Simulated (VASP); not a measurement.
# Si (I4/mmm) in VASP: further runs, part 2 of 2

VASP 6.6.1. Earlier steps stand in the parts before.

**4. Single point, PBE**

This run uses another cell than the first one, of 13.98 Å³/atom.

Contents of INCAR:

```
ALGO = Normal
EDIFF = 1E-7
ENCUT = 520
GGA = PE
ISIF = 2
ISMEAR = -1
LASPH = T
LCHARG = F
LREAL = F
LWAVE = F
NBANDS = 8
NELM = 80
PREC = Accurate
SIGMA = 0.1
```

Contents of KPOINTS:

```
k-points
0
Gamma
  17 17 17
```

Contents of POSCAR:

```
Si
1.0
   -1.6269100000      1.6269100000      1.3203300000
    1.6269100000     -1.6269100000      1.3203300000
    1.6269100000      1.6269100000     -1.3203300000
Si
1
Direct
    0.0000000000      0.0000000000      0.0000000000
```

Potentials or basis: VASP PAW PBE potentials, release 64 (Si).

Launch:

```sh
$ cat potpaw_PBE.64/Si/POTCAR > POTCAR
$ mpirun -np 1 vasp_std > vasp.out
```

OUTCAR:

```text
EDIFF = 1E-7
   ENCUT = 520
   GGA = PE
   ISIF = 2
   ISMEAR = -1
   LASPH = T
   LREAL = F
   NELM = 80
   PREC = Accurate

 ion  position               nearest neighbor table
   1  0.000  0.000  0.000-

  LATTYP: Found a body centered tetragonal cell.
 ALAT       =     3.2538200000
 C/A-ratio  =     0.8115568778

  Lattice vectors:

 A1 = (  -1.6269100000,   1.6269100000,   1.3203300000)
 A2 = (   1.6269100000,  -1.6269100000,   1.3203300000)
 A3 = (   1.6269100000,   1.6269100000,  -1.3203300000)

Analysis of symmetry for initial positions (statically):
=====================================================================
 Subroutine PRICEL returns:
 Original cell was already a primitive cell.

 Routine SETGRP: Setting up the symmetry group for a
 body centered tetragonal supercell.

 Subroutine GETGRP returns: Found 16 space group operations
 (whereof 16 operations were pure point group operations)
 out of a pool of 16 trial point group operations.

The static configuration has the point symmetry D_4h.

Analysis of symmetry for dynamics (positions and initial velocities):
=====================================================================
 Subroutine PRICEL returns:
 Original cell was already a primitive cell.

 Routine SETGRP: Setting up the symmetry group for a
 body centered tetragonal supercell.

 Subroutine GETGRP returns: Found 16 space group operations
 (whereof 16 operations were pure point group operations)
 out of a pool of 16 trial point group operations.

The dynamic configuration has the point symmetry D_4h.

 Subroutine INISYM returns: Found 16 space group operations
 (whereof 16 operations are pure point group operations),
 and found     1 'primitive' translations

----------------------------------------------------------------------------------------

[... 109 lines left out ...]
     AMIX     =   0.40;   BMIX     =  1.00
     AMIX_MAG =   1.60;   BMIX_MAG =  1.00
  volume/ion in A,a.u.               =      13.98        94.33
  Fermi-wavevector in a.u.,A,eV,Ry     =   1.078793  2.038624 15.834397  1.163795
  Thomas-Fermi vector in A             =   2.214742
   LORBIT       =      0    0 simple, 1 ext, 2 COOP (PROOUT), +10 PAW based schemes
   GGA     = PE    functional components
   LHFCALC =     F    Hartree Fock is set to
   AEXX    =    0.0000 exact exchange contribution
   IVDW    =     0    specifies the selected vdW correction
   LEPSILON=     F    determine dielectric tensor
   LRPA    =     F    only Hartree local field effects (RPA)
 non-spin polarized calculation
  energy-cutoff  :      520.00
  volume of cell :       13.98
 maximum number of plane-waves:       388
   NGX =  9   NGY =  9   NGZ =  9

 number of electron       3.9999999 magnetization

 Free energy of the ion-electron system (eV)
  ---------------------------------------------------
  ext. energy  EPLUGINS =         0.00000000
  ---------------------------------------------------
  free energy    TOTEN  =        -4.94077261 eV

  energy without entropy =       -4.92630637  energy(sigma->0) =       -4.93353949

 E-fermi :  10.5283     XC(G=0): -11.3238

 val. band max:       10.5218229018   @ k =  -0.1176  -0.2941   0.0588
 cond. band min:      10.5411587563   @ k =   0.3529   0.2353   0.1765
 fundamental gap:      0.0193358545
 Fermi energy:        10.5283403012

 k-point     1 :       0.0000    0.0000    0.0000
  band No.  band energies     occupation
      1      -4.1668      2.00000
      2      20.1562      0.00000
      3      20.7502      0.00000
      4      20.7502      0.00000
      5      23.5889      0.00000
      6      24.5198      0.00000
      7      25.8349      0.00000
      8      25.8349      0.00000
[... 243 lines left out ...]
 k-point    24 :      -0.1176    0.0588   -0.0000
  band No.  band energies     occupation
      1      -3.8580      2.00000
      2      17.1614      0.00000
      3      20.2623      0.00000
      4      21.9401      0.00000
      5      22.8919      0.00000
      6      24.8095      0.00000
      7      25.3224      0.00000
      8      26.8014      0.00000

 [... further k-points ...]

------------------------ aborting loop because EDIFF is reached ----------------------------------------

  FORCE on cell =-STRESS in cart. coord.  units (eV):
  Direction    XX          YY          ZZ          XY          YZ          ZX
  --------------------------------------------------------------------------------------
  -------------------------------------------------------------------------------------
  Total        0.3302791      0.3302791      0.2630020      0.0000000     -0.0000000      0.0000000
  in kB       37.8549022     37.8549022     30.1439431      0.0000000     -0.0000000      0.0000000
  external PRESSURE =      35.2845825 kB  Pullay stress =       0.0000000 kB

 VOLUME and BASIS-vectors are now :
 -----------------------------------------------------------------------------
  energy-cutoff  :      520.00
  volume of cell :       13.98
      direct lattice vectors                 reciprocal lattice vectors
    -1.626910000  1.626910000  1.320330000     0.000000000  0.307331075  0.378693205
     1.626910000 -1.626910000  1.320330000     0.307331075  0.000000000  0.378693205
     1.626910000  1.626910000 -1.320330000     0.307331075  0.307331075  0.000000000

 POSITION                                       TOTAL-FORCE (eV/Angst)
 -----------------------------------------------------------------------------------
      0.00000      0.00000      0.00000        -0.000000      0.000000      0.000000
 -----------------------------------------------------------------------------------
    total drift:                                0.000000      0.000000      0.000000

  FREE ENERGIE OF THE ION-ELECTRON SYSTEM (eV)
  ---------------------------------------------------
  free  energy   TOTEN  =        -4.9407726102 eV

  energy  without entropy=       -4.9263063668  energy(sigma->0) =       -4.93353949
```

OSZICAR:

```text
N       E                     dE             d eps       ncg     rms          rms(c)
DAV:   1    -0.245577308205E+01   -0.24558E+01   -0.18362E+03  7120   0.381E+02
DAV:   2    -0.494542318923E+01   -0.24897E+01   -0.23492E+01  9632   0.300E+01
DAV:   3    -0.495911194577E+01   -0.13689E-01   -0.13643E-01  7328   0.232E+00
DAV:   4    -0.495912494639E+01   -0.13001E-04   -0.13001E-04 10704   0.772E-02
DAV:   5    -0.495912494774E+01   -0.13512E-08   -0.19184E-08  7376   0.534E-04    0.291E+00
DAV:   6    -0.494754317191E+01    0.11582E-01   -0.34950E-03  7520   0.263E-01    0.162E+00
DAV:   7    -0.494079368144E+01    0.67495E-02   -0.72440E-03  7560   0.379E-01    0.145E-01
DAV:   8    -0.494077278328E+01    0.20898E-04   -0.30942E-05 10072   0.441E-02    0.982E-03
DAV:   9    -0.494077317951E+01   -0.39623E-06   -0.43809E-07  7680   0.367E-03    0.133E-03
DAV:  10    -0.494077267267E+01    0.50684E-06   -0.83111E-09  7928   0.586E-04    0.419E-04
DAV:  11    -0.494077261015E+01    0.62522E-07   -0.41607E-10  4056   0.147E-04
   1 F= -.49407726E+01 E0= -.49335395E+01  d E =-.144662E-01
```

Run time: 18 s. Hardware: 1 thread of Intel Xeon Platinum 8375C at 2.90GHz (Ice Lake), shared host; peak memory 0.14 GiB.

What came out:

```
Free energy            : -4.9408 eV
Pressure               : 3.5 GPa
Band gap on the k mesh : zero (bands 2 and 3 overlap by 13.36 eV)
```

Levels at points of the mesh, in eV from the Fermi level:
```
           k point  band 1  band 2  band 3  band 4  band 5  band 6  band 7
(0.00, 0.00, 0.00)  -14.70    9.63   10.22   10.22   13.06   13.99   15.31
```

Caveat: the cell stands under pressure.

**5. Single point, PBE**

This run uses another cell than the first one, of 14.26 Å³/atom.

Contents of INCAR:

```
SYSTEM = Si
ALGO = Normal
EDIFF = 1E-6
ENCUT = 520
GGA = PE
ISIF = 2
ISMEAR = -1
LASPH = .TRUE.
LCHARG = .TRUE.
LELF = .TRUE.
LREAL = .FALSE.
LVHAR = .TRUE.
LWAVE = .FALSE.
NBANDS = 8
NELM = 80
PREC = Accurate
SIGMA = 0.1
```

Contents of KPOINTS:

```
k-points
0
G
  17 17 17
  0 0 0
```

Contents of POSCAR:

```
Si
1.0
   -1.6431791000      1.6431791000      1.3203300000
    1.6431791000     -1.6431791000      1.3203300000
    1.6431791000      1.6431791000     -1.3203300000
Si
1
Direct
    0.0000000000      0.0000000000      0.0000000000
```

Launch:

```sh
$ cat potpaw_PBE.64/Si/POTCAR > POTCAR
$ mpirun -np 1 vasp_std > vasp.out
```

Run time: 16 s. Hardware: 1 thread of Intel Xeon Platinum 8375C at 2.90GHz (Ice Lake), shared host; peak memory 0.15 GiB.

Results (log left out):

| Item | Value |
| --- | --- |
| Free energy | -4.9456 eV |
| Pressure | 1.5 GPa |
| Band gap on the k mesh | zero (bands 2 and 3 overlap by 13.08 eV) |

Stress tensor (GPa, compression positive):
```
1.74 0.00 0.00
0.00 1.74 0.00
0.00 0.00 1.07
```

Levels at points of the mesh, in eV from the Fermi level:
```
           k point  band 1  band 2  band 3  band 4  band 5  band 6  band 7
(0.00, 0.00, 0.00)  -14.52    9.44    9.88    9.88   12.79   13.80   15.33
```

**6. Single point, PBE**

This run uses another cell than the first one, of 14.54 Å³/atom.

Contents of INCAR:

```
SYSTEM = Si
PREC = Accurate
ENCUT = 520
EDIFF = 1E-6
ISMEAR = -1
SIGMA = 0.1
LREAL = .FALSE.
LASPH = .TRUE.
NELM = 80
ALGO = Normal
ISIF = 2
LWAVE = .FALSE.
LCHARG = .TRUE.
GGA = PE
LELF = .TRUE.
LVHAR = .TRUE.
NBANDS = 8
```

Contents of KPOINTS:

```
Automatic mesh
0
G
  17 17 17
  0 0 0
```

Contents of POSCAR:

```
Si
1.0
   -1.6594482000      1.6594482000      1.3203300000
    1.6594482000     -1.6594482000      1.3203300000
    1.6594482000      1.6594482000     -1.3203300000
Si
1
Direct
    0.0000000000      0.0000000000      0.0000000000
```

Potentials or basis: VASP PAW PBE potentials, release 64 (Si).

Launch:

```sh
$ cat potpaw_PBE.64/Si/POTCAR > POTCAR
$ mpirun -np 1 vasp_std > vasp.out
```

It took 16 s on 1 thread of Intel Xeon Platinum 8375C at 2.90GHz (Ice Lake), shared host; peak memory 0.15 GiB.

It converged, with:

| Item | Value |
| --- | --- |
| Free energy | -4.9472 eV |
| Pressure | -0.2 GPa |
| Band gap on the k mesh | zero (bands 2 and 3 overlap by 12.72 eV) |

Stress tensor (GPa, compression positive):
```
 0.04  0.00  0.00
 0.00  0.04  0.00
 0.00  0.00 -0.68
```

Levels at points of the mesh, in eV from the Fermi level:
| k point | band 1 | band 2 | band 3 | band 4 | band 5 | band 6 | band 7 |
| --- | --- | --- | --- | --- | --- | --- | --- |
| (0.00, 0.00, 0.00) | -14.35 | 9.27 | 9.55 | 9.55 | 12.54 | 13.63 | 15.37 |

**7. Summary**

| cell | gap on the mesh (eV) | pressure (GPa) |
| --- | --- | --- |
| a = 2.613 Å, angles 104.8, 104.8, 119.3°, 1 atom | none | 8.2 |
| a = 2.633 Å, angles 104.6, 104.6, 119.8°, 1 atom | none | 5.8 |
| a = 2.653 Å, angles 104.3, 104.3, 120.3°, 1 atom | none | 3.5 |
| a = 2.673 Å, angles 104.1, 104.1, 120.8°, 1 atom | none | 1.5 |
| a = 2.693 Å, angles 103.9, 103.9, 121.3°, 1 atom | none | -0.2 |

Alike in all rows: task single point; level PBE; potentials or basis VASP PAW PBE potentials, release 64 (Si); no spin polarisation; k mesh 17 × 17 × 17; cutoff (eV) 520; smearing fermi-dirac 0.1 eV.

Caveats: the cell stands under pressure (at least some runs).

Absolute energies hang on the potentials; compare differences alone.
